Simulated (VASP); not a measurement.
# MgAl2C2 (P-3m1) in VASP: single point with PBEsol

Aim: the single point of MgAl2C2 with PBEsol.

All numbers are computed with VASP 6.6.1; they aren't measurements. Logs are shortened: lines on timing, memory, paths and dates and some standing lists are left out, and cuts for length are marked.

## 1. The cell of the first run

It takes space group P-3m1 (No. 164, trigonal). The conventional cell has a = 3.409 Å, b = 3.409 Å, c = 5.872 Å, α = 90.00°, β = 90.00°, γ = 120.00°. Al (site symmetry 3m) has 4 C at 2.07 to 2.10 Å and 3 Al at 2.44 Å within 2.7 Å. C (site symmetry 3m) has 4 Al at 2.07 to 2.10 Å and 3 Mg at 2.51 Å within 2.7 Å. Mg (site symmetry -3m) has 6 C at 2.51 Å and 6 Al at 2.96 Å and 6 Mg at 3.41 Å within 3.5 Å.

## 2. Single point, PBEsol

File POSCAR:

```
MgAl2C2
1.0
    3.4087930000      0.0000000000      0.0000000000
   -1.7043970000      2.9521040000      0.0000000000
    0.0000000000      0.0000000000      5.8717650000
Al C Mg
2 2 1
Direct
    0.3333300000      0.6666700000      0.3773000000
    0.6666700000      0.3333300000      0.6227000000
    0.3333300000      0.6666700000      0.7346000000
    0.6666700000      0.3333300000      0.2654000000
    0.0000000000      0.0000000000      0.0000000000
```

File INCAR.step1:

```
SYSTEM = MgAl2C2
ALGO = Normal ; EDIFF = 1E-6
ENCUT = 520 ; GGA = PS
GGA_COMPAT = .False. ; ISIF = 2
ISMEAR = 1 ; LASPH = .True.
LCHARG = .True. ; LORBIT = 11
LREAL = .False. ; LWAVE = .False.
NBANDS = 16 ; NEDOS = 2001
NELM = 120 ; PREC = Accurate
SIGMA = 0.0139
```

File KPOINTS.step1:

```
k-points
0
Gamma
  9 9 5
  0 0 0
```

File INCAR.step2:

```
SYSTEM = MgAl2C2
ALGO = Normal ; EDIFF = 1E-6
ENCUT = 520 ; GGA = PS
GGA_COMPAT = .False. ; ICHARG = 11
ISIF = 2 ; ISMEAR = -5
LASPH = .True. ; LCHARG = .False.
LORBIT = 11 ; LREAL = .False.
LWAVE = .False. ; NEDOS = 1001
NELM = 120 ; PREC = Accurate
SIGMA = 0.0139
```

File KPOINTS.step2:

```
k-points
0
Gamma
  14 14 8
  0 0 0
```

Potentials or basis: VASP PAW PBE potentials, release 64 (Al, C, Mg).

On the command line:

```
cat potpaw_PBE.64/Al/POTCAR potpaw_PBE.64/C/POTCAR potpaw_PBE.64/Mg/POTCAR > POTCAR
cp INCAR.step1 INCAR
cp KPOINTS.step1 KPOINTS
mpirun -np 1 vasp_std > vasp.out
cp INCAR.step2 INCAR
cp KPOINTS.step2 KPOINTS
mpirun -np 1 vasp_std > vasp.out
```

OUTCAR:

```text
SYSTEM = MgAl2C2
   EDIFF = 1E-6
   ENCUT = 520
   GGA = PS
   ICHARG = 11
   ISIF = 2
   ISMEAR = -5
   LASPH = .True.
   LORBIT = 11
   LREAL = .False.
   NELM = 120
   PREC = Accurate

 ion  position               nearest neighbor table
   1  0.333  0.667  0.377-   4 2.07   4 2.07   4 2.07   3 2.10   2 2.44   2 2.44   2 2.44   5 2.96
                             5 2.96   5 2.96
   2  0.667  0.333  0.623-   3 2.07   3 2.07   3 2.07   4 2.10   1 2.44   1 2.44   1 2.44   5 2.96
                             5 2.96   5 2.96
   3  0.333  0.667  0.735-   2 2.07   2 2.07   2 2.07   1 2.10   5 2.51   5 2.51   5 2.51
   4  0.667  0.333  0.265-   1 2.07   1 2.07   1 2.07   2 2.10   5 2.51   5 2.51   5 2.51
   5  0.000  0.000  0.000-   3 2.51   4 2.51   4 2.51   3 2.51   4 2.51   3 2.51   1 2.96   2 2.96
                             1 2.96   2 2.96   2 2.96   1 2.96

  LATTYP: Found a hexagonal cell.
 ALAT       =     3.4087930000
 C/A-ratio  =     1.7225349266

  Lattice vectors:

 A1 = (   3.4087930000,   0.0000000000,   0.0000000000)
 A2 = (  -1.7043970000,   2.9521040000,   0.0000000000)
 A3 = (   0.0000000000,   0.0000000000,   5.8717650000)

Analysis of symmetry for initial positions (statically):
=====================================================================
 Subroutine PRICEL returns:
 Original cell was already a primitive cell.

 Routine SETGRP: Setting up the symmetry group for a
 hexagonal supercell.

 Subroutine GETGRP returns: Found  4 space group operations
 (whereof  4 operations were pure point group operations)
 out of a pool of 24 trial point group operations.

The static configuration has the point symmetry C_2h.

Analysis of symmetry for dynamics (positions and initial velocities):
=====================================================================
 Subroutine PRICEL returns:
 Original cell was already a primitive cell.

 Routine SETGRP: Setting up the symmetry group for a
 hexagonal supercell.

 Subroutine GETGRP returns: Found  4 space group operations
 (whereof  4 operations were pure point group operations)
 out of a pool of 24 trial point group operations.

The dynamic configuration has the point symmetry C_2h.

 Subroutine INISYM returns: Found  4 space group operations
 (whereof  4 operations are pure point group operations),
 and found     1 'primitive' translations

----------------------------------------------------------------------------------------

                                     Primitive cell

  volume of cell :      59.0882

  direct lattice vectors                    reciprocal lattice vectors
     3.408793000  0.000000000  0.000000000     0.293358969  0.169370776  0.000000000
    -1.704397000  2.952104000  0.000000000     0.000000000  0.338741454  0.000000000
     0.000000000  0.000000000  5.871765000     0.000000000  0.000000000  0.170306543

  length of vectors
     3.408793000  3.408795559  5.871765000     0.338741708  0.338741454  0.170306543

  position of ions in fractional coordinates (direct lattice)
     0.333330000  0.666670000  0.377300000
     0.666670000  0.333330000  0.622700000
     0.333330000  0.666670000  0.734600000
     0.666670000  0.333330000  0.265400000
     0.000000000  0.000000000  0.000000000

  ion indices of the primitive-cell ions
   primitive index   ion index
                 1           1
                 2           2
                 3           3
                 4           4
                 5           5

----------------------------------------------------------------------------------------

 KPOINTS: k-points

Automatic generation of k-mesh.
 Grid dimensions read from file:
 generate k-points for:   14   14    8

 Generating k-lattice:

  Cartesian coordinates                     Fractional coordinates (reciprocal lattice)
     0.020954212  0.012097913  0.000000000     0.071428571  0.000000000  0.000000000
     0.000000000  0.024195818  0.000000000     0.000000000  0.071428571  0.000000000
     0.000000000  0.000000000  0.021288318     0.000000000  0.000000000  0.125000000

  Length of vectors
     0.024195836  0.024195818  0.021288318

  Shift w.r.t. Gamma in fractional coordinates (k-lattice)
     0.000000000  0.000000000  0.000000000

 TETIRR: Found   2352 inequivalent tetrahedra from     9408

 Subroutine IBZKPT returns following result:
 ===========================================

 Found    429 irreducible k-points:

 Following reciprocal coordinates:
            Coordinates               Weight
  0.000000  0.000000  0.000000      1.000000
  0.071429  0.000000  0.000000      4.000000
 -0.071429  0.071429  0.000000      2.000000
  0.142857 -0.000000  0.000000      4.000000
 -0.142857  0.142857  0.000000      2.000000
  0.214286  0.000000  0.000000      4.000000
[... 16 lines left out ...]
 -0.285714  0.214286  0.000000      4.000000
  0.285714  0.071429  0.000000      4.000000
 [... further k-points ...]
   k-points           NKPTS =    429   k-points in BZ     NKDIM =    429   number of bands    NBANDS=     12
   number of dos      NEDOS =   1001   number of ions     NIONS =      5
   total plane-waves  NPLWV =  37632
   dimension x,y,z NGX =    28 NGY =   28 NGZ =   48
   dimension x,y,z NGXF=    56 NGYF=   56 NGZF=   96
   ions per type =               2   2   1
   NGX,Y,Z   is equivalent  to a cutoff of  13.66, 13.66, 13.59 a.u.
   NGXF,Y,Z  is equivalent  to a cutoff of  27.31, 27.31, 27.18 a.u.
 SYSTEM =  MgAl2C2
   PREC   = accura    normal or accurate (medium, high low for compatibility)
   ISTART =      0    job   : 0-new  1-cont  2-samecut
   ICHARG =     11    charge: 1-file 2-atom 10-const
   ISPIN  =      1    spin polarized calculation?
   LNONCOLLINEAR =      F non collinear calculations
   LSORBIT =      F    spin-orbit coupling
   LASPH  =      T    aspherical Exc in radial PAW
   ENCUT  =  520.0 eV  38.22 Ry    6.18 a.u.   6.34  6.34 10.92*2*pi/ulx,y,z
   NELM   =    120;   NELMIN=  2; NELMDL=  0     # of ELM steps
   EDIFF  = 0.1E-05   stopping-criterion for ELM
   LREAL  =      F    real-space projection
   EDIFFG = 0.1E-04   stopping-criterion for IOM
   NSW    =      0    number of steps for IOM
   IBRION =     -1    ionic relax: 0-MD 1-quasi-New 2-CG
   NFREE  =      0    steps in history (QN), initial steepest desc. (CG)
   ISIF   =      2    stress and relaxation
   ISYM   =      2    0-nonsym 1-usesym 2-fastsym
   POTIM  = 0.5000    time-step for ionic-motion
   TEBEG  =    0.0;   TEEND  =   0.0 temperature during run
   PSTRESS=    0.0 pullay stress
   NELECT =      16.0000    total number of electrons
   NUPDOWN=      -1.0000    fix difference up-down
   EMIN   =  10.00;   EMAX   =-10.00  energy-range for DOS
   EFERMI =   0.00;   METHOD = LEGACY
   ISMEAR =    -5;   SIGMA  =   0.01  broadening in eV -4-tet -1-fermi 0-gaus
   EFERMI_NEDOS =   21; number of points for ismear=-14 and -15
   IALGO  =     38    algorithm
   IMIX   =      4    mixing-type and parameters
     AMIX     =   0.40;   BMIX     =  1.00
     AMIX_MAG =   1.60;   BMIX_MAG =  1.00
  volume/ion in A,a.u.               =      11.82        79.75
  Fermi-wavevector in a.u.,A,eV,Ry     =   1.059127  2.001459 15.262321  1.121749
  Thomas-Fermi vector in A             =   2.194461
   LORBIT       =     11    0 simple, 1 ext, 2 COOP (PROOUT), +10 PAW based schemes
   GGA     = PS    functional components
   LHFCALC =     F    Hartree Fock is set to
   AEXX    =    0.0000 exact exchange contribution
   IVDW    =     0    specifies the selected vdW correction
   LEPSILON=     F    determine dielectric tensor
   LRPA    =     F    only Hartree local field effects (RPA)
 non-spin polarized calculation
 Fermi weights with tetrahedron method with Bloechl corrections
  energy-cutoff  :      520.00
  volume of cell :       59.09
 maximum number of plane-waves:      1606
 NGX is ok and might be reduce to    28

 number of electron      15.9999999 magnetization

 Free energy of the ion-electron system (eV)
  ---------------------------------------------------
  ext. energy  EPLUGINS =         0.00000000
  ---------------------------------------------------
  free energy    TOTEN  =       -29.10872288 eV

  energy without entropy =      -29.10872288  energy(sigma->0) =      -29.10872288

 E-fermi :   6.3497     XC(G=0): -10.7202

 val. band max:        6.3342946471   @ k =   0.0000   0.0000   0.0000
 cond. band min:       7.8473327306   @ k =   0.5000   0.0000   0.3750
 fundamental gap:      1.5130380835
 Fermi energy:         6.3496997197

 k-point     1 :       0.0000    0.0000    0.0000
  band No.  band energies     occupation
      1      -6.9026      2.00000
      2      -4.2129      2.00000
      3      -0.0514      2.00000
      4       5.3512      2.00000
      5       5.3514      2.00000
      6       5.8086      2.00000
      7       6.3342      2.00000
      8       6.3343      2.00000
      9       9.4158      0.00000
     10      10.7347      0.00000
     11      12.7806      0.00000
     12      12.7878      0.00000

 k-point     2 :       0.0714    0.0000    0.0000
  band No.  band energies     occupation
      1      -6.8329      2.00000
      2      -4.1631      2.00000
      3       0.0222      2.00000
      4       4.8001      2.00000
      5       5.2301      2.00000
      6       5.9146      2.00000
      7       6.0610      2.00000
      8       6.3135      2.00000
      9       9.6866      0.00000
     10      10.9339      0.00000
     11      12.2505      0.00000
     12      12.9663      0.00000
[... 316 lines left out ...]
 k-point    24 :       0.2857    0.0714    0.0000
  band No.  band energies     occupation
      1      -5.5299      2.00000
      2      -3.4383      2.00000
      3       1.2416      2.00000
      4       1.4179      2.00000
      5       2.7328      2.00000
      6       3.9639      2.00000
      7       5.4176      2.00000
      8       5.5536      2.00000
      9       9.1844      0.00000
     10      11.1740      0.00000
     11      11.2608      0.00000
     12      12.2270      0.00000

 [... further k-points ...]

------------------------ aborting loop because EDIFF is reached ----------------------------------------

  FORCE on cell =-STRESS in cart. coord.  units (eV):
  Direction    XX          YY          ZZ          XY          YZ          ZX
  --------------------------------------------------------------------------------------
  -------------------------------------------------------------------------------------
  Total       -0.9619818     -0.9614319     -1.8708937      0.0004779     -0.0000475      0.0000822
  in kB      -26.0841374    -26.0692268    -50.7292843      0.0129582     -0.0012868      0.0022289
  external PRESSURE =     -34.2942162 kB  Pullay stress =       0.0000000 kB

 VOLUME and BASIS-vectors are now :
 -----------------------------------------------------------------------------
  energy-cutoff  :      520.00
  volume of cell :       59.09
      direct lattice vectors                 reciprocal lattice vectors
     3.408793000  0.000000000  0.000000000     0.293358969  0.169370776  0.000000000
    -1.704397000  2.952104000  0.000000000     0.000000000  0.338741454  0.000000000
     0.000000000  0.000000000  5.871765000     0.000000000  0.000000000  0.170306543

 POSITION                                       TOTAL-FORCE (eV/Angst)
 -----------------------------------------------------------------------------------
     -0.00002      1.96808      2.21542         0.000434     -0.000251     -2.879746
      1.70441      0.98402      3.65635        -0.000434      0.000251      2.879746
     -0.00002      1.96808      4.31340         0.000264     -0.000153     -0.953813
      1.70441      0.98402      1.55837        -0.000264      0.000153      0.953813
      0.00000      0.00000      0.00000        -0.000000      0.000000      0.000000
 -----------------------------------------------------------------------------------
    total drift:                                0.000000      0.000000      0.000000

  FREE ENERGIE OF THE ION-ELECTRON SYSTEM (eV)
  ---------------------------------------------------
  free  energy   TOTEN  =       -29.1087228764 eV

  energy  without entropy=      -29.1087228764  energy(sigma->0) =      -29.10872288

 total charge

# of ion       s       p       d       tot
------------------------------------------
    1        0.387   0.456   0.000   0.843
    2        0.387   0.456   0.000   0.843
    3        0.833   1.525   0.000   2.358
    4        0.833   1.525   0.000   2.358
    5        0.136   0.131   0.041   0.308
--------------------------------------------------
tot          2.575   4.095   0.041   6.710
```

Wall time 3.6 min (1 thread of Intel Xeon 8481C, shared host); peak memory 0.48 GiB.

What came out:

```yaml
Valence_electrons_inside_the_program's_atomic_spheres: Al 0.84; C 2.36; Mg 0.31
```

Caveat: the PAW data sets were made with another functional, which shifts forces and pressure a little.
